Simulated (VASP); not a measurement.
Input of a VASP 6.6.1 run:

File INCAR:

```
SYSTEM = GaBi
PREC = Accurate
ENCUT = 520
EDIFF = 1E-7
ISMEAR = -1
SIGMA = 0.05
LREAL = .FALSE.
LASPH = .TRUE.
NELM = 60
ALGO = Fast
ISIF = 2
LWAVE = .FALSE.
LCHARG = .TRUE.
LDIPOL = .TRUE.
IDIPOL = 3
DIPOL = 0.5 0.5 0.500
GGA = 91
LELF = .TRUE.
LVHAR = .TRUE.
LVACPOTAV = .TRUE.
```

File KPOINTS:

```
regular mesh
0
G
  5 5 1
  0 0 0
```

Contents of POSCAR:

```
GaBi
1.0
    4.5009669468      0.0000000000      0.0000000000
   -2.2504834734      3.8979517175      0.0000000000
    0.0000000000      0.0000000000     23.2688042766
Bi Ga
3 3
Direct
    0.3333333333      0.6666666667      0.3223199573
    0.6666666667      0.3333333333      0.4802577730
    0.0000000000      0.0000000000      0.6381955888
    0.6666666667      0.3333333333      0.3618044112
    0.0000000000      0.0000000000      0.5197422270
    0.3333333333      0.6666666667      0.6776800427
```

Potentials or basis: VASP PAW PBE potentials, release 64 (Bi_d, Ga_d).

Command:

```bash
$ cat potpaw_PBE.64/Bi_d/POTCAR potpaw_PBE.64/Ga_d/POTCAR > POTCAR
$ mpirun -np 1 vasp_std > vasp.out
```

(1) Predict the work function of the upper face.

(2) Estimate the work function of the lower face.

(3) Estimate the largest force.

(4) Predict the band gap on the k mesh.

## Answers

(1) 3.68 eV.

(2) 4.73 eV.

(3) 0.740 eV/Å.

(4) none (metal or under the smearing width).

Caveat: the PAW data sets were made with another functional, which shifts forces and pressure a little; spin-orbit coupling is left out, which moves the levels of the heavy elements.

Time and hardware: the VASP run behind this needed 6.8 min on one MPI rank of AMD EPYC 7R13 (Zen 3). The host was shared, so the time is rough.
